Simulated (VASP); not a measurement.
# In2P2Au5 (an interface model) in VASP: further runs

Runs on In2P2Au5 (an interface model). Level: PBE. Tasks: single point.

All numbers are computed with VASP 6.6.1; they aren't measurements. Logs are shortened: lines on timing, memory, paths and dates and some standing lists are left out, and cuts for length are marked.

## Step 1: The cell of the first run

The cell holds layers of an interface, 18 atoms: a = 4.214 Å, b = 5.960 Å, c = 29.579 Å, α = 90.00°, β = 90.00°, γ = 90.00°.

## Step 2: Single point, PBE

Contents of INCAR:

```
  PREC = Accurate
  ENCUT = 520
  EDIFF = 1E-6
  ISMEAR = 0
  SIGMA = 0.1
  LREAL = Auto
  LASPH = True
  NELM = 100
  ALGO = Normal
  ISIF = 2
  LWAVE = False
  LCHARG = False
  LDIPOL = True
  IDIPOL = 3
  DIPOL = 0.5 0.5 0.521
  GGA = PE
  NBANDS = 106
  LUSENCCL = False
```

Contents of KPOINTS:

```
Automatic mesh
0
Gamma
  8 6 1
```

Contents of POSCAR:

```
In2P2Au5
1.0
    4.2144047926      0.0000000000      0.0000000000
    0.0000000000      5.9600684150      0.0000000000
    0.0000000000      0.0000000000     29.5788386489
In P Au
4 4 10
Direct
    0.4958207305      0.4388817346      0.2775472573
   -0.0041375711     -0.1314574924      0.3316608558
    0.4955728412      0.3752331127      0.4050165351
   -0.0042124340     -0.1284036288      0.4776989120
   -0.0041672370      0.6502725535      0.2558294280
    0.4958472422      0.1180606244      0.3343659505
   -0.0043344711      0.6249053172      0.4056242717
    0.4959623534      0.1293832168      0.4770035656
    0.4955552019      0.3385844717      0.5441826865
    0.4954837970      0.8134747021      0.5439284586
    0.9955274037      0.5889204857      0.5919222353
    0.9955649011      0.0830909722      0.5922402707
    0.4955878339      0.8446115368      0.6405280914
    0.4954951780      0.3452612854      0.6388271952
    0.9954273988      0.1032870458      0.6933476102
    0.9954410741      0.6050656969      0.6945274466
    0.4953889553      0.3547123145      0.7337388138
    0.4953816053      0.8553854386      0.7348820567
```

Potentials or basis: VASP PAW PBE potentials, release 64 (In_d, P, Au).

On the command line:

```sh
cat potpaw_PBE.64/In_d/POTCAR potpaw_PBE.64/P/POTCAR potpaw_PBE.64/Au/POTCAR > POTCAR
mpirun -np 1 vasp_std > vasp.out
```

OUTCAR:

```text
PREC = Accurate
   ENCUT = 520
   EDIFF = 1E-6
   ISMEAR = 0
   LREAL = Auto
   LASPH = True
   NELM = 100
   ISIF = 2
   GGA = PE

 ion  position               nearest neighbor table
   1  0.496  0.439  0.278-   5 2.54   5 2.54   6 2.55   2 3.68   2 3.68   3 3.79
   2  0.996  0.869  0.332-   6 2.58   6 2.58   5 2.59   7 2.63   1 3.68   1 3.68
   3  0.496  0.375  0.405-   7 2.58   7 2.58   8 2.58   6 2.59   1 3.79
   4  0.996  0.872  0.478-   7 2.59   8 2.61   8 2.61  10 2.90  10 2.90  12 3.61  11 3.78
   5  0.996  0.650  0.256-   1 2.54   1 2.54   2 2.59
   6  0.496  0.118  0.334-   1 2.55   2 2.58   2 2.58   3 2.59
   7  0.996  0.625  0.406-   3 2.58   3 2.58   4 2.59   2 2.63
   8  0.496  0.129  0.477-   9 2.35   3 2.58   4 2.61   4 2.61  10 2.73
   9  0.496  0.339  0.544-   8 2.35  14 2.80  10 2.83  11 2.94  11 2.94  12 2.96  12 2.96  10 3.13

  10  0.495  0.813  0.544-   8 2.73   9 2.83  13 2.86  11 2.87  11 2.87   4 2.90   4 2.90  12 3.01
                            12 3.01   9 3.13
  11  0.996  0.589  0.592-  10 2.87  10 2.87  14 2.91  14 2.91   9 2.94   9 2.94  12 2.95  13 2.97
                            13 2.97  12 3.01  16 3.04   4 3.78
  12  0.996  0.083  0.592-  13 2.92  13 2.92  11 2.95  14 2.96   9 2.96   9 2.96  14 2.96  15 2.99
                            10 3.01  10 3.01  11 3.01   4 3.61
  13  0.496  0.845  0.641-  18 2.79  10 2.86  12 2.92  12 2.92  11 2.97  11 2.97  14 2.98  14 2.98
                            16 3.00  16 3.01  15 3.04  15 3.04
  14  0.495  0.345  0.639-   9 2.80  17 2.81  11 2.91  11 2.91  12 2.96  12 2.96  13 2.98  13 2.98
                            15 3.02  15 3.02  16 3.09  16 3.09
  15  0.995  0.103  0.693-  17 2.85  17 2.85  18 2.85  18 2.85  16 2.97  16 2.99  12 2.99  14 3.02
                            14 3.02  13 3.04  13 3.04
  16  0.995  0.605  0.695-  17 2.83  17 2.83  18 2.84  18 2.84  15 2.97  15 2.99  13 3.00  13 3.01
                            11 3.04  14 3.09  14 3.09
  17  0.495  0.355  0.734-  14 2.81  16 2.83  16 2.83  15 2.85  15 2.85  18 2.98  18 2.98
  18  0.495  0.855  0.735-  13 2.79  16 2.84  16 2.84  15 2.85  15 2.85  17 2.98  17 2.98

  LATTYP: Found a simple orthorhombic cell.
 ALAT       =     4.2144047926
 B/A-ratio  =     1.4142135624
 C/A-ratio  =     7.0185091619

  Lattice vectors:

 A1 = (   4.2144047926,   0.0000000000,   0.0000000000)
 A2 = (   0.0000000000,   5.9600684150,   0.0000000000)
 A3 = (   0.0000000000,   0.0000000000,  29.5788386489)

Analysis of symmetry for initial positions (statically):
=====================================================================
 Subroutine PRICEL returns:
 Original cell was already a primitive cell.

 Routine SETGRP: Setting up the symmetry group for a
 simple orthorhombic supercell.

 Subroutine GETGRP returns: Found  1 space group operations
 (whereof  1 operations were pure point group operations)
 out of a pool of  8 trial point group operations.

The static configuration has the point symmetry C_1 .

Analysis of symmetry for dynamics (positions and initial velocities):
=====================================================================
 Subroutine PRICEL returns:
 Original cell was already a primitive cell.

 Routine SETGRP: Setting up the symmetry group for a
 simple orthorhombic supercell.

 Subroutine GETGRP returns: Found  1 space group operations
 (whereof  1 operations were pure point group operations)
 out of a pool of  8 trial point group operations.

The dynamic configuration has the point symmetry C_1 .

 Subroutine INISYM returns: Found  1 space group operations
 (whereof  1 operations are pure point group operations),
 and found     1 'primitive' translations

----------------------------------------------------------------------------------------

                                     Primitive cell

  volume of cell :     742.9654

  direct lattice vectors                    reciprocal lattice vectors
     4.214404793  0.000000000  0.000000000     0.237281431  0.000000000  0.000000000
     0.000000000  5.960068415  0.000000000     0.000000000  0.167783309  0.000000000
     0.000000000  0.000000000 29.578838649     0.000000000  0.000000000  0.033807953

  length of vectors
     4.214404793  5.960068415 29.578838649     0.237281431  0.167783309  0.033807953

  position of ions in fractional coordinates (direct lattice)
     0.495820731  0.438881735  0.277547257
     0.995862429  0.868542508  0.331660856
     0.495572841  0.375233113  0.405016535
     0.995787566  0.871596371  0.477698912
     0.995832763  0.650272554  0.255829428
     0.495847242  0.118060624  0.334365951
[... 10 lines left out ...]
     0.495388955  0.354712314  0.733738814
[... 41 lines left out ...]
  Shift w.r.t. Gamma in fractional coordinates (k-lattice)
     0.000000000  0.000000000  0.000000000

 Subroutine IBZKPT returns following result:
 ===========================================

 Found     26 irreducible k-points:

 Following reciprocal coordinates:
            Coordinates               Weight
  0.000000  0.000000  0.000000      1.000000
  0.125000  0.000000  0.000000      2.000000
  0.250000  0.000000  0.000000      2.000000
  0.375000  0.000000  0.000000      2.000000
  0.500000  0.000000  0.000000      1.000000
  0.000000  0.166667  0.000000      2.000000
[... 16 lines left out ...]
  0.125000  0.500000  0.000000      2.000000
  0.250000  0.500000  0.000000      2.000000
 [... further k-points ...]
   k-points           NKPTS =     26   k-points in BZ     NKDIM =     26   number of bands    NBANDS=    106
   number of dos      NEDOS =    301   number of ions     NIONS =     18
   total plane-waves  NPLWV = 344064
   dimension x,y,z NGX =    32 NGY =   48 NGZ =  224
   dimension x,y,z NGXF=    64 NGYF=   96 NGZF=  448
   ions per type =               4   4  10
   NGX,Y,Z   is equivalent  to a cutoff of  12.62, 13.39, 12.59 a.u.
   NGXF,Y,Z  is equivalent  to a cutoff of  25.25, 26.78, 25.18 a.u.
 SYSTEM =  unknown system
   PREC   = accura    normal or accurate (medium, high low for compatibility)
   ISTART =      0    job   : 0-new  1-cont  2-samecut
   ICHARG =      2    charge: 1-file 2-atom 10-const
   ISPIN  =      1    spin polarized calculation?
   LNONCOLLINEAR =      F non collinear calculations
   LSORBIT =      F    spin-orbit coupling
   LASPH  =      T    aspherical Exc in radial PAW
   ENCUT  =  520.0 eV  38.22 Ry    6.18 a.u.   7.84 11.08 55.00*2*pi/ulx,y,z
   NELM   =    100;   NELMIN=  2; NELMDL= -5     # of ELM steps
   EDIFF  = 0.1E-05   stopping-criterion for ELM
   LREAL  =      T    real-space projection
   EDIFFG = 0.1E-04   stopping-criterion for IOM
   NSW    =      0    number of steps for IOM
   IBRION =     -1    ionic relax: 0-MD 1-quasi-New 2-CG
   NFREE  =      0    steps in history (QN), initial steepest desc. (CG)
   ISIF   =      2    stress and relaxation
   ISYM   =      2    0-nonsym 1-usesym 2-fastsym
   POTIM  = 0.5000    time-step for ionic-motion
   TEBEG  =    0.0;   TEEND  =   0.0 temperature during run
   PSTRESS=    0.0 pullay stress
   NELECT =     182.0000    total number of electrons
   NUPDOWN=      -1.0000    fix difference up-down
   EMIN   =  10.00;   EMAX   =-10.00  energy-range for DOS
   EFERMI =   0.00;   METHOD = LEGACY
   ISMEAR =     0;   SIGMA  =   0.10  broadening in eV -4-tet -1-fermi 0-gaus
   EFERMI_NEDOS =   21; number of points for ismear=-14 and -15
   IALGO  =     38    algorithm
   IMIX   =      4    mixing-type and parameters
     AMIX     =   0.40;   BMIX     =  1.00
     AMIX_MAG =   1.60;   BMIX_MAG =  1.00
  volume/ion in A,a.u.               =      41.28       278.54
  Fermi-wavevector in a.u.,A,eV,Ry     =   1.024336  1.935714 14.276106  1.049264
  Thomas-Fermi vector in A             =   2.158118
   LORBIT       =      0    0 simple, 1 ext, 2 COOP (PROOUT), +10 PAW based schemes
   GGA     = PE    functional components
   LHFCALC =     F    Hartree Fock is set to
   AEXX    =    0.0000 exact exchange contribution
   IVDW    =     0    specifies the selected vdW correction
   LEPSILON=     F    determine dielectric tensor
   LRPA    =     F    only Hartree local field effects (RPA)
 non-spin polarized calculation
 Gauss-broadening in eV      SIGMA  =   0.10
  energy-cutoff  :      520.00
  volume of cell :      742.97
 maximum number of plane-waves:     20124
 NGX is ok and might be reduce to    32
   NGX = 15   NGY = 23   NGZ =109

 dipolmoment           0.000000      0.000000     -0.002405 electrons x Angstroem

 number of electron     182.0000000 magnetization

 dipolmoment           0.000000      0.000000      0.051564 electrons x Angstroem

 Free energy of the ion-electron system (eV)
  ---------------------------------------------------
  ext. energy  EPLUGINS =         0.00000000
  ---------------------------------------------------
  free energy    TOTEN  =       -62.67246864 eV

  energy without entropy =      -62.65255267  energy(sigma->0) =      -62.66251066

 E-fermi :   1.3430     XC(G=0):  -6.1796

 val. band max:        1.3035909649   @ k =   0.2500   0.0000   0.0000
 cond. band min:       1.3439999706   @ k =   0.1250   0.0000   0.0000
 fundamental gap:      0.0404090057
 Fermi energy:         1.3430166260

 k-point     1 :       0.0000    0.0000    0.0000
  band No.  band energies     occupation
      1     -13.6456      2.00000
      2     -13.5614      2.00000
      3     -13.4902      2.00000
      4     -13.4848      2.00000
      5     -13.4746      2.00000
      6     -13.4188      2.00000
[... 2533 lines left out ...]
    102       4.7808      0.00000
    103       4.9607      0.00000

 [... further k-points ...]

 [bands above 103 left out]

------------------------ aborting loop because EDIFF is reached ----------------------------------------

 vacuum level on the upper side and lower side of the slab       (xc-potential included)        -0.141        -0.503

  FORCE on cell =-STRESS in cart. coord.  units (eV):
  Direction    XX          YY          ZZ          XY          YZ          ZX
  --------------------------------------------------------------------------------------
  -------------------------------------------------------------------------------------
  Total       -3.5079040     -4.5910271     -0.2805203     -0.0058851     -0.0000826      0.0090681
  in kB       -7.5646645     -9.9003792     -0.6049316     -0.0126910     -0.0001782      0.0195550
  external PRESSURE =      -6.0233251 kB  Pullay stress =       0.0000000 kB

 VOLUME and BASIS-vectors are now :
 -----------------------------------------------------------------------------
  energy-cutoff  :      520.00
  volume of cell :      742.97
      direct lattice vectors                 reciprocal lattice vectors
     4.214404793  0.000000000  0.000000000     0.237281431  0.000000000  0.000000000
     0.000000000  5.960068415  0.000000000     0.000000000  0.167783309  0.000000000
     0.000000000  0.000000000 29.578838649     0.000000000  0.000000000  0.033807953

 POSITION                                       TOTAL-FORCE (eV/Angst)
 -----------------------------------------------------------------------------------
      2.08959      2.61577      8.20953        -0.002152      0.003576      0.003956
      4.19697      5.17657      9.81014        -0.012770     -0.001115      0.008514
      2.08854      2.23642     11.97992        -0.007925      0.003017     -0.023443
      4.19665      5.19477     14.12978        -0.002366      0.000222      0.002561
      4.19684      3.87567      7.56714        -0.000791     -0.008704      0.003316
      2.08970      0.70365      9.89016        -0.000868      0.002857      0.005038
[... 10 lines left out ...]
      2.08777      2.11411     21.70314         0.005487     -0.001820     -0.007271
      2.08774      5.09816     21.73696         0.005454      0.002262     -0.007503
 -----------------------------------------------------------------------------------
    total drift:                               -0.016627      0.002407      0.004047

  FREE ENERGIE OF THE ION-ELECTRON SYSTEM (eV)
  ---------------------------------------------------
  free  energy   TOTEN  =       -62.6724686392 eV

  energy  without entropy=      -62.6525526733  energy(sigma->0) =      -62.66251066

 vacuum level on the upper side and lower side of the slab         5.877         5.508
```

It took 4 min on 1 × NVIDIA H100 80GB with 1 thread of AMD EPYC 7R13 (Zen 3), shared host; peak memory 2.4 GiB.

What came out:

```yaml
Free_energy: -62.6725 eV
Largest_force: 0.026 eV/Å
Band_gap_on_the_k_mesh: zero (bands 91 and 92 overlap by 0.56 eV)
```

Forces in eV/Å, atoms in the order of the input:
```
In  -0.002  0.004  0.004
In  -0.013 -0.001  0.009
In  -0.008  0.003 -0.023
In  -0.002  0.000  0.003
P   -0.001 -0.009  0.003
P   -0.001  0.003  0.005
P   -0.003  0.000 -0.001
P   -0.004  0.007  0.015
Au   0.001  0.003 -0.002
Au   0.003 -0.006  0.015
Au   0.003 -0.008 -0.001
Au   0.004  0.003  0.009
Au   0.000  0.001 -0.002
Au   0.002 -0.001 -0.026
Au   0.004  0.001  0.001
Au   0.004 -0.002  0.006
Au   0.005 -0.002 -0.007
Au   0.005  0.002 -0.008
```

Levels at points of the mesh, in eV from the Fermi level:
| k point | band 89 | band 90 | band 91 | band 92 | band 93 | band 94 |
| --- | --- | --- | --- | --- | --- | --- |
| (0.00, 0.00, 0.00) | -0.60 | -0.23 | -0.10 | 0.11 | 0.30 | 0.57 |
| (0.50, 0.00, 0.00) | -1.40 | -1.03 | -0.28 | 0.04 | 0.46 | 0.62 |
| (0.00, 0.50, 0.00) | -1.30 | -0.99 | -0.46 | 0.51 | 0.94 | 1.09 |
| (0.50, 0.50, 0.00) | -1.16 | -0.95 | -0.38 | -0.23 | 0.07 | 0.26 |

Caveat: spin-orbit coupling is left out, which moves the levels of the heavy elements.

## Step 3: Single point, PBE

Contents of INCAR:

```
ALGO = Normal ; DIPOL = 0.5 0.5 0.521
EDIFF = 1E-7 ; ENCUT = 520
GGA = PE ; IDIPOL = 3
ISIF = 2 ; ISMEAR = 0
LASPH = T ; LCHARG = F
LDIPOL = T ; LREAL = Auto
LUSENCCL = F ; LWAVE = F
NBANDS = 106 ; NELM = 100
PREC = Accurate ; SIGMA = 0.1
```

Contents of KPOINTS:

```
k-points
0
Gamma
  8 6 1
```

Contents of POSCAR:

```
In2P2Au5
1.0
    4.2144047926      0.0000000000      0.0000000000
    0.0000000000      5.9600684150      0.0000000000
    0.0000000000      0.0000000000     29.5788386489
In P Au
4 4 10
Direct
    0.5000000000      0.5000000000      0.2535596508
    0.0000000000      0.0000000000      0.3247998514
    0.5000000000      0.5000000000      0.3960400519
    0.0000000000      0.0000000000      0.4672802524
    0.0000000000      0.7500000000      0.2535596508
    0.5000000000      0.2500000000      0.3247998514
    0.0000000000      0.7500000000      0.3960400519
    0.5000000000      0.2500000000      0.4672802524
    0.5000000000      0.2500000000      0.5514620565
    0.5000000000      0.7500000000      0.5514620565
    0.9960602402      0.5004634694      0.6002066296
    0.9960602402      0.0004634694      0.6002066296
    0.4921204803      0.7509269388      0.6489512028
    0.4921204803      0.2509269388      0.6489512028
    0.9881807205      0.0013904082      0.6976957760
    0.9881807205      0.5013904082      0.6976957760
    0.4842409606      0.2518538776      0.7464403492
    0.4842409606      0.7518538776      0.7464403492
```

Potentials or basis: VASP PAW PBE potentials, release 64 (In_d, P, Au).

On the command line:

```sh
cat potpaw_PBE.64/In_d/POTCAR potpaw_PBE.64/P/POTCAR potpaw_PBE.64/Au/POTCAR > POTCAR
mpirun -np 1 vasp_std > vasp.out
```

Wall time 20 min (1 × NVIDIA H100 80GB with 1 thread of AMD EPYC 7R13 (Zen 3), shared host); peak memory 2.4 GiB.

The run converged. Its results:

- Free energy: -61.3406 eV
- Largest force: 1.403 eV/Å
- Band gap on the k mesh: zero (bands 91 and 92 overlap by 0.41 eV)

Forces in eV/Å, atoms in the order of the input:
```
In  -0.001  0.980  1.004
In  -0.001 -0.199 -0.032
In  -0.003  0.313  0.046
In  -0.004  0.039  0.068
P   -0.001 -0.280 -0.942
P   -0.001 -0.542 -0.258
P    0.000 -0.318  0.301
P    0.000 -0.397  0.755
Au  -0.033  0.317 -0.273
Au  -0.019  0.117  0.061
Au   0.013  0.151 -0.281
Au   0.011 -0.158 -0.397
Au   0.007 -0.031  0.038
Au   0.007  0.003 -0.225
Au  -0.009 -0.043  0.516
Au  -0.009  0.047  0.522
Au   0.021 -0.036 -0.502
Au   0.021  0.035 -0.400
```

Levels at points of the mesh, in eV from the Fermi level:
| k point | band 89 | band 90 | band 91 | band 92 | band 93 | band 94 |
| --- | --- | --- | --- | --- | --- | --- |
| (0.00, 0.00, 0.00) | -0.37 | -0.13 | -0.11 | 0.11 | 0.50 | 0.73 |
| (0.50, 0.00, 0.00) | -0.98 | -0.69 | 0.05 | 0.41 | 0.55 | 0.64 |
| (0.00, 0.50, 0.00) | -1.09 | -0.75 | -0.65 | 0.22 | 0.51 | 0.81 |
| (0.50, 0.50, 0.00) | -1.02 | -0.84 | -0.38 | -0.16 | 0.11 | 0.33 |

Caveat: spin-orbit coupling is left out, which moves the levels of the heavy elements.

The gap in the log of VASP goes by the Fermi energy; the results here count the filled bands.